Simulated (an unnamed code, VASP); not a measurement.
# YbP in two plane-wave programs, part 2 of 2

Aim: how closely do two programs agree when they are given the same cell, functional and k mesh?  The cell is taken from a series of runs on this material, whose earlier steps may have relaxed or scaled it; both programs get it as it stands.

VASP 6.6.1 and the unnamed code.

So far: Starting point; the unnamed code: single point, PBE, DFT+U.

## (3) VASP: single point, PBE, DFT+U

Level of this step: PBE, DFT+U (Yb f 6.12 eV), spin-polarised from a ferromagnetic start; plane waves and PAW (Yb, P) (VASP).

The same cell, functional, mesh and smearing now go to VASP, with its own data sets and cutoff.

Lines of VASP's logs that name or quote its potential files are left out.

Input file INCAR:

```
SYSTEM = YbP
PREC = Accurate
ENCUT = 450
EDIFF = 1E-06
NELM = 150
ISMEAR = -1
SIGMA = 0.1
LREAL = .FALSE.
ALGO = Normal
GGA = PE
NBANDS = 22
ISPIN = 2
MAGMOM = 0.71 0.01
LDAU = .TRUE.
LDAUTYPE = 2
LDAUL = 3 -1
LDAUU = 6.12 0
LDAUJ = 0 0
LDAUPRINT = 1
LASPH = .TRUE.
LMAXMIX = 6
AMIX = 0.2
BMIX = 1E-04
AMIX_MAG = 0.8
BMIX_MAG = 1E-04
LORBIT = 11
LWAVE = .FALSE.
LCHARG = .FALSE.
KPAR = 2
ISIF = 2
```

Input file POSCAR:

```
YbP
1.0
    0.0000000000      2.7757500000      2.7757500000
    2.7757500000      0.0000000000      2.7757500000
    2.7757500000      2.7757500000      0.0000000000
Yb P
1 1
Direct
    0.5000000000      0.5000000000      0.5000000000
    0.0000000000      0.0000000000      0.0000000000
```

Input file KPOINTS:

```
Automatic mesh
0
Gamma
12 12 12
0 0 0
```

The projector-augmented-wave data sets are Yb and P (PBE family, release 64).

On the command line:

```bash
> mpirun -np 2 vasp_std
```

Numbers of over 12 decimals in the logs are rounded to 6 here.

What it wrote:

```text
[banner, memory and clock lines left out]
running    2 mpi-ranks, on    1 nodes
 distrk:  each k-point on    1 cores,    2 groups
 distr:  one band on    1 cores,    1 groups

 POSCAR found type information on POSCAR YbP
 POSCAR found :  2 types and       2 ions
 LDA part: xc-table for (Slater+PW92), standard interpolation
 POSCAR, INCAR and KPOINTS ok, starting setup
 FFT: planning ... GRIDC
 FFT: planning ... GRID_SOFT
 FFT: planning ... GRID
 WAVECAR not read
 entering main loop
       N       E                     dE             d eps       ncg     rms          rms(c)
DAV:   1     0.150538001655E+03    0.15054E+03   -0.92377E+03  9038   0.758E+03
DAV:   2     0.122395433891E+02   -0.13830E+03   -0.13197E+03  8474   0.808E+02
DAV:   3    -0.627594060492E+01   -0.18515E+02   -0.18144E+02  8978   0.120E+02
DAV:   4    -0.970139952989E+01   -0.34255E+01   -0.34016E+01 12260   0.390E+01
DAV:   5    -0.999152730471E+01   -0.29013E+00   -0.28955E+00 10240   0.119E+01    0.301E+01
DAV:   6    -0.996056880102E+01    0.30959E-01   -0.51359E-01 11536   0.225E+01    0.239E+01
DAV:   7    -0.999355707955E+01   -0.32988E-01   -0.25739E-01 11932   0.352E+01    0.127E+01
DAV:   8    -0.997731443709E+01    0.16243E-01   -0.84836E-01  8730   0.564E+01    0.692E+00
DAV:   9    -0.994720783656E+01    0.30107E-01   -0.15839E-01 11564   0.250E+01    0.218E+00
DAV:  10    -0.993435663164E+01    0.12851E-01   -0.45978E-02 11828   0.120E+01    0.136E+00
DAV:  11    -0.993143997461E+01    0.29167E-02   -0.16811E-02 11426   0.658E+00    0.427E-01
DAV:  12    -0.993178650762E+01   -0.34653E-03   -0.28898E-03 12020   0.149E+00    0.240E-01
DAV:  13    -0.993183468005E+01   -0.48172E-04   -0.55722E-04 12188   0.720E-01    0.242E-01
DAV:  14    -0.993183261397E+01    0.20661E-05   -0.32145E-04 11520   0.746E-01    0.149E-01
DAV:  15    -0.993184167318E+01   -0.90592E-05   -0.39342E-05 11600   0.997E-02    0.121E-01
DAV:  16    -0.993183987641E+01    0.17968E-05   -0.33008E-05 11234   0.178E-01    0.553E-02
DAV:  17    -0.993184241076E+01   -0.25343E-05   -0.88986E-06 11726   0.146E-01    0.335E-02
DAV:  18    -0.993184279260E+01   -0.38184E-06   -0.28366E-06  8390   0.856E-03
   1 F= -.99318428E+01 E0= -.98965638E+01  d E =-.705580E-01  mag=    -0.0017
```

OUTCAR, selected parts (step 3):

```text
ion  position               nearest neighbor table
   1  0.500  0.500  0.500-   2 2.78   2 2.78   2 2.78   2 2.78   2 2.78   2 2.78
   2  0.000  0.000  0.000-   1 2.78   1 2.78   1 2.78   1 2.78   1 2.78   1 2.78

  LATTYP: Found a face centered cubic cell.
 ALAT       =     5.5515000000

 Subroutine GETGRP returns: Found 48 space group operations
 (whereof 48 operations were pure point group operations)

The static configuration has the point symmetry O_h .

 Found     72 irreducible k-points:

   k-points           NKPTS =     72   k-points in BZ     NKDIM =     72   number of bands    NBANDS=     22

   dimension x,y,z NGX =    28 NGY =   28 NGZ =   28
   dimension x,y,z NGXF=    56 NGYF=   56 NGZF=   56

   ENCUT  =  450.0 eV  33.07 Ry    5.75 a.u.   6.79  6.79  6.79*2*pi/ulx,y,z

   NELECT =      29.0000    total number of electrons

 k-points in reciprocal lattice and weights: Automatic mesh
   0.00000000  0.00000000  0.00000000       0.001
   0.08333333  0.00000000  0.00000000       0.005
   0.16666667  0.00000000  0.00000000       0.005
   0.25000000  0.00000000  0.00000000       0.005
   0.33333333  0.00000000  0.00000000       0.005
   0.41666667  0.00000000  0.00000000       0.005
   0.50000000  0.00000000  0.00000000       0.002
   0.08333333  0.08333333  0.00000000       0.003
   0.16666667  0.08333333  0.00000000       0.014
[...]
-0.33333333  0.50000000  0.16666667       0.007
  -0.25000000  0.50000000  0.25000000       0.003

atom =   1  type =  1  l = 3

 onsite density matrix

spin component  1

  0.9674 -0.0000 -0.0124 -0.0000 -0.0000 -0.0000 -0.0000
 -0.0000  0.9905  0.0000  0.0000  0.0000  0.0000  0.0000
 -0.0124  0.0000  0.9738 -0.0000  0.0000  0.0000 -0.0000
 -0.0000  0.0000 -0.0000  0.9578 -0.0000  0.0000 -0.0000
 -0.0000  0.0000  0.0000 -0.0000  0.9738 -0.0000  0.0124
 -0.0000  0.0000  0.0000  0.0000 -0.0000  0.9835 -0.0000
 -0.0000  0.0000 -0.0000 -0.0000  0.0124 -0.0000  0.9674

[...]
o =  0.9581  v =  0.0000  0.0000  0.0000  0.0000  0.0000  0.0000  0.0000  0.0000 -0.0000  0.0000  0.9744  0.1377 -0.0000 -0.1778      0.0000  0.0000  0.0000  0.0000  0.0000  0.0000  0.0000  0.0000  0.0000  0.0000  0.0000  0.0000  0.0000  0.0000
  o =  0.9835  v = -0.0007  0.0000  0.0010 -0.0000  0.2671 -0.9412  0.2069  0.0000  0.0000  0.0000  0.0000  0.0000  0.0000  0.0000      0.0000  0.0000  0.0000  0.0000  0.0000  0.0000  0.0000  0.0000  0.0000  0.0000  0.0000  0.0000  0.0000  0.0000
  o =  0.9835  v =  0.6124 -0.0000 -0.7906  0.0000  0.0010 -0.0009  0.0007  0.0000  0.0000  0.0000  0.0000  0.0000  0.0000  0.0000      0.0000  0.0000  0.0000  0.0000  0.0000  0.0000  0.0000  0.0000  0.0000  0.0000  0.0000  0.0000  0.0000  0.0000
  o =  0.9835  v =  0.0005  0.0000 -0.0007 -0.0000 -0.7441 -0.3379 -0.5764  0.0000  0.0000  0.0000  0.0000  0.0000  0.0000  0.0000      0.0000  0.0000  0.0000  0.0000  0.0000  0.0000  0.0000  0.0000  0.0000  0.0000  0.0000  0.0000  0.0000  0.0000
  o =  0.9836  v =  0.0000  0.0000  0.0000  0.0000  0.0000  0.0000  0.0000  0.0000  0.0000 -0.0000 -0.0000  0.0053 -1.0000  0.0041      0.0000  0.0000  0.0000  0.0000  0.0000  0.0000  0.0000  0.0000  0.0000  0.0000  0.0000  0.0000  0.0000  0.0000
  o =  0.9836  v =  0.0000  0.0000  0.0000  0.0000  0.0000  0.0000  0.0000  0.0000 -0.0000 -0.0000  0.0000  0.7906  0.0067  0.6124      0.0000  0.0000  0.0000  0.0000  0.0000  0.0000  0.0000  0.0000  0.0000  0.0000  0.0000  0.0000  0.0000  0.0000
  o =  0.9836  v =  0.0000  0.0000  0.0000  0.0000  0.0000  0.0000  0.0000  0.6124  0.0000 -0.7906 -0.0000 -0.0000 -0.0000 -0.0000      0.0000  0.0000  0.0000  0.0000  0.0000  0.0000  0.0000  0.0000  0.0000  0.0000  0.0000  0.0000  0.0000  0.0000
  o =  0.9905  v =  0.0000  1.0000 -0.0000  0.0000  0.0000  0.0000  0.0000  0.0000  0.0000  0.0000  0.0000  0.0000  0.0000  0.0000      0.0000  0.0000  0.0000  0.0000  0.0000  0.0000  0.0000  0.0000  0.0000  0.0000  0.0000  0.0000  0.0000  0.0000
  o =  0.9905  v =  0.0000  0.0000  0.0000  0.0000  0.0000  0.0000  0.0000  0.0000 -1.0000  0.0000 -0.0000 -0.0000 -0.0000 -0.0000      0.0000  0.0000  0.0000  0.0000  0.0000  0.0000  0.0000  0.0000  0.0000  0.0000  0.0000  0.0000  0.0000  0.0000

 average (electrostatic) potential at core
       1 -31.8108       2 -84.0267

 E-fermi :   2.9609

 spin component 1
 k-point     1 :       0.0000    0.0000    0.0000
  band No.  band energies     occupation
    ...
      8       1.8400      0.99999
      9       1.9885      0.99994
     10       2.0896      0.99984
     11       2.0896      0.99984
     12       2.0896      0.99984
     13       4.4945      0.00000
     14       4.4945      0.00000
     15       4.4945      0.00000
     16       6.3428      0.00000
     17       6.3428      0.00000
    ...

 k-point     2 :       0.0833    0.0000    0.0000
  band No.  band energies     occupation
    ...
      8       1.8415      0.99999
      9       1.9909      0.99994
     10       2.0834      0.99985
     11       2.0834      0.99985
     12       2.0898      0.99984
     13       3.9423      0.00005
     14       4.1853      0.00000
     15       4.1853      0.00000
     16       6.5188      0.00000
     17       6.5235      0.00000
    ...

 k-point     3 :       0.1667    0.0000    0.0000
  band No.  band energies     occupation
    ...
      8       1.8466      0.99999
      9       1.9978      0.99993
     10       2.0672      0.99987
     11       2.0672      0.99987
     12       2.0904      0.99983
     13       3.0293      0.33523
     14       3.5989      0.00169
     15       3.5989      0.00169
     16       6.6963      0.00000
     17       6.9476      0.00000
    ...

 k-point     4 :       0.2500    0.0000    0.0000
  band No.  band energies     occupation
    ...
      9       2.0082      0.99993
     10       2.0472      0.99989
     11       2.0472      0.99989
     12       2.0912      0.99983
     13       2.4647      0.99305
     14       3.0395      0.31291
     15       3.0395      0.31291
     16       6.9029      0.00000
     17       7.5786      0.00000
     18       7.5786      0.00000
    ...

 k-point     5 :       0.3333    0.0000    0.0000
  band No.  band energies     occupation
    ...
     11       2.0291      0.99991
     12       2.0920      0.99983
     13       2.2668      0.99903
     14       2.5975      0.97426
     15       2.5975      0.97426
     16       7.2627      0.00000
     17       8.4039      0.00000
     18       8.4039      0.00000
     19      11.2413      0.00000
     20      11.2687      0.00000
    ...

 k-point     6 :       0.4167    0.0000    0.0000
  band No.  band energies     occupation
    ...
     11       2.0283      0.99991
     12       2.0926      0.99983
     13       2.1974      0.99952
     14       2.2982      0.99868
     15       2.2982      0.99868
     16       7.7820      0.00000
     17       9.3551      0.00000
     18       9.3551      0.00000
     19      10.3915      0.00000
     20      11.9057      0.00000
    ...

  Total        1.2256963      1.2256963      1.2256963      0.0000000      0.0000000     -0.0000000
  in kB       45.9115988     45.9115988     45.9115988      0.0000000      0.0000000     -0.0000000
  external PRESSURE =      45.9115988 kB  Pullay stress =       0.0000000 kB

  energy-cutoff  :      450.00
  volume of cell :       42.77
      direct lattice vectors                 reciprocal lattice vectors
     0.000000000  2.775750000  2.775750000    -0.180131496  0.180131496  0.180131496
     2.775750000  0.000000000  2.775750000     0.180131496 -0.180131496  0.180131496
     2.775750000  2.775750000  0.000000000     0.180131496  0.180131496 -0.180131496

 POSITION                                       TOTAL-FORCE (eV/Angst)
 -----------------------------------------------------------------------------------
      2.77575      2.77575      2.77575        -0.000000     -0.000000     -0.000000
      0.00000      0.00000      0.00000         0.000000      0.000000      0.000000
 -----------------------------------------------------------------------------------
    total drift:                                0.000000      0.000000      0.000000

  FREE ENERGIE OF THE ION-ELECTRON SYSTEM (eV)
  ---------------------------------------------------
  free  energy   TOTEN  =        -9.9318427926 eV

  energy  without entropy=       -9.8612847532  energy(sigma->0) =       -9.89656377

 total charge
# of ion       s       p       d       f       tot
--------------------------------------------------
    1        2.134   6.091   0.470  13.620  22.315
    2        1.051   1.510   0.000   0.000   2.561
--------------------------------------------------
tot          3.185   7.602   0.470  13.620  24.876

 magnetization (x)
# of ion       s       p       d       f       tot
--------------------------------------------------
    1       -0.000   0.000  -0.000  -0.001  -0.001
    2        0.000  -0.000   0.000   0.000  -0.000
--------------------------------------------------
tot         -0.000  -0.000  -0.000  -0.001  -0.001

[... 6 further parts left out ...]
```

DFT+U on an f shell has many metastable occupations, and no search among them was made.

## (4) Comparison

Known differences besides the PAW data sets themselves: VASP starts from the moments at which the unnamed code ended; U acts on the PAW sphere in VASP and on atomic orbitals in the unnamed code, so only states and trends compare; the cutoff is 420 eV in the unnamed code and 450 eV in VASP; site moments are counted in spheres of each program's own size. Total energies have different zeros and are not compared.

Compared:

| quantity | unnamed code | VASP | difference |
| --- | --- | --- | --- |
| total moment (μB) | 0.74 | 0.00 | +0.74 |
| moment on Yb1 (μB) | 0.71 | 0.00 | +0.71 |

By their total or site moments the two runs ended in different magnetic states; the other differences may follow from that, so they don't measure the programs' precision.

## (5) Summary of results

- difference in total moment (single point, PBE, DFT+U): 0.74 μB

**Reading.** The difference in total moment is 0.74 μB (single point, PBE, DFT+U). The runs ended with unlike moments, so this pair says little about numerical agreement. No further run was made for the single point, PBE, DFT+U pair, so its cause stays open. How closely two codes agree says nothing of how well the functional describes the real material.

[Lines on the potential files, build, host, timing and source positions are cut from VASP's logs without a mark.]

[Logs are printed without paths, hosts, clocks, repeated set-up lines and the standing remarks that a program may print on its own settings, such as how far it seeks lower states.]

[Hosts, paths, dates, database ids (printed as entryN), source tags and the programs' standing remarks are cut or masked in the printed files.]
